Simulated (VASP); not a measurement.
# TiPd (P4/mmm) in VASP: notebook, part 3 of 3

VASP 6.6.1. The steps go on from the part before.

**5. Single point, r2SCAN (strain -0.015 along x and y, +0.015 along z, atoms carried along)**

POSCAR

```
TiPd
1.0
    3.1323000000      0.0000000000      0.0000000000
    0.0000000000      3.1323000000      0.0000000000
    0.0000000000      0.0000000000      3.2277000000
Ti Pd
1 1
Direct
    0.5000000000      0.5000000000      0.5000000000
    0.0000000000      0.0000000000      0.0000000000
```

INCAR.step1

```
  PREC = Accurate
  ENCUT = 520
  ISMEAR = 0
  SIGMA = 0.15
  LREAL = F
  LASPH = T
  NELM = 80
  NBANDS = 18
  GGA = PE
  ALGO = Normal
  EDIFF = 1E-4
  LWAVE = T
  LCHARG = F
```

INCAR.step2

```
  PREC = Accurate
  ENCUT = 520
  EDIFF = 1E-7
  ISMEAR = 0
  SIGMA = 0.15
  LREAL = F
  LASPH = T
  NELM = 80
  ALGO = Normal
  ISIF = 2
  LWAVE = F
  LCHARG = T
  METAGGA = R2SCAN
  LMIXTAU = T
  LELF = T
  LVHAR = T
  NBANDS = 18
  ISTART = 1
```

KPOINTS

```
regular mesh
0
Gamma
  16 16 16
```

Potentials or basis: VASP PAW PBE potentials, release 64 (Ti_sv, Pd).

Run with:

```console
cat potpaw_PBE.64/Ti_sv/POTCAR potpaw_PBE.64/Pd/POTCAR > POTCAR
cp INCAR.step1 INCAR
mpirun -np 1 vasp_std > vasp.out
cp INCAR.step2 INCAR
mpirun -np 1 vasp_std > vasp.out
```

OUTCAR:

```text
PREC = Accurate
   ENCUT = 520
   EDIFF = 1E-7
   ISMEAR = 0
   LREAL = F
   LASPH = T
   NELM = 80
   ISIF = 2
   METAGGA = R2SCAN
   ISTART = 1

 ion  position               nearest neighbor table
   1  0.500  0.500  0.500-   2 2.74   2 2.74   2 2.74   2 2.74   2 2.74   2 2.74   2 2.74   2 2.74

   2  0.000  0.000  0.000-   1 2.74   1 2.74   1 2.74   1 2.74   1 2.74   1 2.74   1 2.74   1 2.74

  LATTYP: Found a simple tetragonal cell.
 ALAT       =     3.1323000000
 C/A-ratio  =     1.0304568528

  Lattice vectors:

 A1 = (   3.1323000000,   0.0000000000,   0.0000000000)
 A2 = (   0.0000000000,   3.1323000000,   0.0000000000)
 A3 = (   0.0000000000,   0.0000000000,   3.2277000000)

Analysis of symmetry for initial positions (statically):
=====================================================================
 Subroutine PRICEL returns:
 Original cell was already a primitive cell.

 Routine SETGRP: Setting up the symmetry group for a
 simple tetragonal supercell.

 Subroutine GETGRP returns: Found 16 space group operations
 (whereof 16 operations were pure point group operations)
 out of a pool of 16 trial point group operations.

The static configuration has the point symmetry D_4h.

Analysis of symmetry for dynamics (positions and initial velocities):
=====================================================================
 Subroutine PRICEL returns:
 Original cell was already a primitive cell.

 Routine SETGRP: Setting up the symmetry group for a
 simple tetragonal supercell.

 Subroutine GETGRP returns: Found 16 space group operations
 (whereof 16 operations were pure point group operations)
 out of a pool of 16 trial point group operations.

The dynamic configuration has the point symmetry D_4h.

 Subroutine INISYM returns: Found 16 space group operations
[... 112 lines left out ...]
   ISMEAR =     0;   SIGMA  =   0.15  broadening in eV -4-tet -1-fermi 0-gaus
   EFERMI_NEDOS =   21; number of points for ismear=-14 and -15
   IALGO  =     38    algorithm
   IMIX   =      4    mixing-type and parameters
     AMIX     =   0.40;   BMIX     =  1.00
     AMIX_MAG =   1.60;   BMIX_MAG =  1.00
  volume/ion in A,a.u.               =      15.83       106.85
  Fermi-wavevector in a.u.,A,eV,Ry     =   1.449915  2.739941 28.602881  2.102252
  Thomas-Fermi vector in A             =   2.567587
   LORBIT       =      0    0 simple, 1 ext, 2 COOP (PROOUT), +10 PAW based schemes
   METAGGA = R2SCAN    functional components
   LHFCALC =     F    Hartree Fock is set to
   AEXX    =    0.0000 exact exchange contribution
   IVDW    =     0    specifies the selected vdW correction
   LEPSILON=     F    determine dielectric tensor
   LRPA    =     F    only Hartree local field effects (RPA)
 non-spin polarized calculation
 Gauss-broadening in eV      SIGMA  =   0.15
  energy-cutoff  :      520.00
  volume of cell :       31.67
 maximum number of plane-waves:       876
 NGX is ok and might be reduce to    24
   NGX = 11   NGY = 11   NGZ = 13

 number of electron      22.0000003 magnetization

 Free energy of the ion-electron system (eV)
  ---------------------------------------------------
  ext. energy  EPLUGINS =         0.00000000
  ---------------------------------------------------
  free energy    TOTEN  =       -36.86018999 eV

  energy without entropy =      -36.82696374  energy(sigma->0) =      -36.84357686

 E-fermi :   9.8749     XC(G=0): -13.4016

 val. band max:        9.8749132753   @ k =   0.3750   0.3125   0.0625
 cond. band min:       9.8773947120   @ k =   0.3125   0.0000   0.1875
 fundamental gap:      0.0024814366
 Fermi energy:         9.8749359150

 k-point     1 :       0.0000    0.0000    0.0000
  band No.  band energies     occupation
      1     -50.1255      2.00000
      2     -25.2564      2.00000
      3     -25.2139      2.00000
      4     -25.2139      2.00000
      5       2.0726      2.00000
      6       4.3627      2.00000
[... 481 lines left out ...]
      5       4.7833      2.00000
      6       5.4440      2.00000
[... 10 lines left out ...]
     17      22.7070      0.00000
     18      23.6049      0.00000

 [... further k-points ...]

------------------------ aborting loop because EDIFF is reached ----------------------------------------

  FORCE on cell =-STRESS in cart. coord.  units (eV):
  Direction    XX          YY          ZZ          XY          YZ          ZX
  --------------------------------------------------------------------------------------
  -------------------------------------------------------------------------------------
  Total       -0.1954006     -0.1954006     -0.0612505      0.0000000      0.0000000      0.0000000
  in kB       -9.8859093     -9.8859093     -3.0988496      0.0000000      0.0000000      0.0000000
  external PRESSURE =      -7.6235560 kB  Pullay stress =       0.0000000 kB

 VOLUME and BASIS-vectors are now :
 -----------------------------------------------------------------------------
  energy-cutoff  :      520.00
  volume of cell :       31.67
      direct lattice vectors                 reciprocal lattice vectors
     3.132300000  0.000000000  0.000000000     0.319254222  0.000000000  0.000000000
     0.000000000  3.132300000  0.000000000     0.000000000  0.319254222  0.000000000
     0.000000000  0.000000000  3.227700000     0.000000000  0.000000000  0.309818137

 POSITION                                       TOTAL-FORCE (eV/Angst)
 -----------------------------------------------------------------------------------
      1.56615      1.56615      1.61385         0.000000      0.000000      0.000000
      0.00000      0.00000      0.00000         0.000000      0.000000      0.000000
 -----------------------------------------------------------------------------------
    total drift:                                0.000000      0.000000     -0.000000

  FREE ENERGIE OF THE ION-ELECTRON SYSTEM (eV)
  ---------------------------------------------------
  free  energy   TOTEN  =       -36.8601899852 eV

  energy  without entropy=      -36.8269637397  energy(sigma->0) =      -36.84357686
```

Wall time 6.1 min (1 thread of Intel Xeon 6975P-C (Granite Rapids), shared host); peak memory 0.34 GiB.

Results:

```yaml
Free_energy: -36.8602 eV
Pressure: -0.8 GPa
Band_gap_on_the_k_mesh: none (metal or under the smearing width)
```

Caveat: the PAW data sets were made with another functional, which shifts forces and pressure a little.

**6. Single point, r2SCAN (strain -0.015 along x and y, +0.030 along z, atoms carried along)**

Changes to POSCAR since step 5:

```diff
@@ -4,3 +4,3 @@
     0.0000000000      3.1323000000      0.0000000000
-    0.0000000000      0.0000000000      3.2277000000
+    0.0000000000      0.0000000000      3.2754000000
 Ti Pd
```

INCAR.step1

```
PREC = Accurate ; ENCUT = 520
ISMEAR = 0 ; SIGMA = 0.15
LREAL = F ; LASPH = T
NELM = 100 ; NBANDS = 18
GGA = PE ; ALGO = Normal
EDIFF = 1E-4 ; LWAVE = T
LCHARG = F
```

INCAR.step2

```
PREC = Accurate ; ENCUT = 520
EDIFF = 1E-7 ; ISMEAR = 0
SIGMA = 0.15 ; LREAL = F
LASPH = T ; NELM = 100
ALGO = Normal ; ISIF = 2
LWAVE = F ; LCHARG = F
METAGGA = R2SCAN ; LMIXTAU = T
NBANDS = 18 ; ISTART = 1
```

KPOINTS is that of step 5.

Potentials or basis: VASP PAW PBE potentials, release 64 (Ti_sv, Pd).

Run with:

```console
cat potpaw_PBE.64/Ti_sv/POTCAR potpaw_PBE.64/Pd/POTCAR > POTCAR
cp INCAR.step1 INCAR
mpirun -np 1 vasp_std > vasp.out
cp INCAR.step2 INCAR
mpirun -np 1 vasp_std > vasp.out
```

Run time: 6.3 min. Hardware: 1 thread of Intel Xeon 6975P-C (Granite Rapids), shared host; peak memory 0.35 GiB.

Results (log left out):

* Free energy: -36.8562 eV
* Pressure: -3.1 GPa
* Band gap on the k mesh: none (metal or under the smearing width)

Stress tensor (GPa, compression positive):
```
-3.44  0.00  0.00
 0.00 -3.44  0.00
 0.00  0.00 -2.56
```

Levels at points of the mesh, in eV from the Fermi level:
```tsv
k point	band 7	band 8	band 9	band 10	band 11	band 12	band 13	band 14	band 15	band 16
(0.00, 0.00, 0.00)	-5.37	-3.25	-3.25	-3.04	0.35	0.65	2.17	2.17	2.21	7.37
(0.50, 0.00, 0.00)	-3.68	-3.58	-3.48	-2.83	-0.77	-0.46	0.15	0.49	1.54	3.20
(0.50, 0.50, 0.00)	-4.35	-4.35	-1.96	-0.55	0.56	0.56	1.21	2.18	2.18	2.51
(0.00, 0.00, 0.50)	-3.83	-3.43	-3.43	-2.72	-1.04	-0.91	0.52	0.52	1.70	2.71
(0.50, 0.00, 0.50)	-4.08	-4.02	-2.16	-0.85	0.23	0.25	0.81	2.17	2.23	2.36
(0.50, 0.50, 0.50)	-4.60	-2.12	-1.93	-1.88	-1.73	-1.73	2.37	2.56	7.17	8.38
```

Caveat: the PAW data sets were made with another functional, which shifts forces and pressure a little.

**7. Single point, r2SCAN (strain +0.015 along x and y, -0.030 along z, atoms carried along)**

POSCAR

```
TiPd
1.0
    3.2277000000      0.0000000000      0.0000000000
    0.0000000000      3.2277000000      0.0000000000
    0.0000000000      0.0000000000      3.0846000000
Ti Pd
1 1
Direct
    0.5000000000      0.5000000000      0.5000000000
    0.0000000000      0.0000000000      0.0000000000
```

INCAR.step1

```
SYSTEM = TiPd
PREC = Accurate ; ENCUT = 520
ISMEAR = 0 ; SIGMA = 0.15
LREAL = .False. ; LASPH = .True.
NELM = 60 ; NBANDS = 18
GGA = PE ; ALGO = Normal
EDIFF = 1E-4 ; LWAVE = .True.
LCHARG = .False.
```

INCAR.step2

```
SYSTEM = TiPd
PREC = Accurate ; ENCUT = 520
EDIFF = 1E-6 ; ISMEAR = 0
SIGMA = 0.15 ; LREAL = .False.
LASPH = .True. ; NELM = 60
ALGO = Normal ; ISIF = 2
LWAVE = .False. ; LCHARG = .False.
METAGGA = R2SCAN ; LMIXTAU = .True.
NBANDS = 18 ; ISTART = 1
```

KPOINTS

```
regular mesh
0
Gamma
  16 16 16
  0 0 0
```

Run with:

```console
cat potpaw_PBE.64/Ti_sv/POTCAR potpaw_PBE.64/Pd/POTCAR > POTCAR
cp INCAR.step1 INCAR
mpirun -np 1 vasp_std > vasp.out
cp INCAR.step2 INCAR
mpirun -np 1 vasp_std > vasp.out
```

Run time: 6 min. Hardware: 1 thread of Intel Xeon 6975P-C (Granite Rapids), shared host; peak memory 0.34 GiB.

It converged, with:

```yaml
Free_energy: -36.8580 eV
Pressure: -3.1 GPa
Band_gap_on_the_k_mesh: none (metal or under the smearing width)
```

Stress tensor (GPa, compression positive):
```
-2.66  0.00  0.00
 0.00 -2.66  0.00
 0.00  0.00 -4.08
```

Levels at points of the mesh, in eV from the Fermi level:
```
           k point  band 9  band 10  band 11  band 12  band 13  band 14
(0.00, 0.00, 0.00)   -3.10    -3.10     0.34     0.66     2.15     2.20
(0.50, 0.00, 0.00)   -3.36    -2.75    -0.87    -0.85     0.27     0.65
(0.50, 0.50, 0.00)   -2.18    -1.02     0.12     0.12     0.67     2.23
(0.00, 0.00, 0.50)   -3.50    -2.87    -0.72    -0.24     0.25     0.25
(0.50, 0.00, 0.50)   -2.05    -0.61     0.44     0.49     1.07     2.15
(0.50, 0.50, 0.50)   -1.93    -1.83    -1.83    -1.68     2.37     2.55
```

Caveat: the PAW data sets were made with another functional, which shifts forces and pressure a little.

**8. Summary**

```tsv
cell	gap on the mesh (eV)	pressure (GPa)
strain +0.030 along x and y, +0.000 along z, atoms carried along	none	-11.0
strain +0.015 along x and y, +0.030 along z, atoms carried along	none	-11.0
strain +0.030 along x and y, +0.015 along z, atoms carried along	none	-12.6
strain -0.015 along x and y, +0.015 along z, atoms carried along	none	-0.8
strain -0.015 along x and y, +0.030 along z, atoms carried along	none	-3.1
strain +0.015 along x and y, -0.030 along z, atoms carried along	none	-3.1
```

Alike in all rows: task single point; level r2SCAN; potentials or basis VASP PAW PBE potentials, release 64 (Ti_sv, Pd); no spin polarisation; k mesh 16 × 16 × 16; cutoff (eV) 520; smearing gaussian 0.15 eV.

Caveats: the PAW data sets were made with another functional, which shifts forces and pressure a little.

Absolute energies hang on the potentials; compare differences alone.
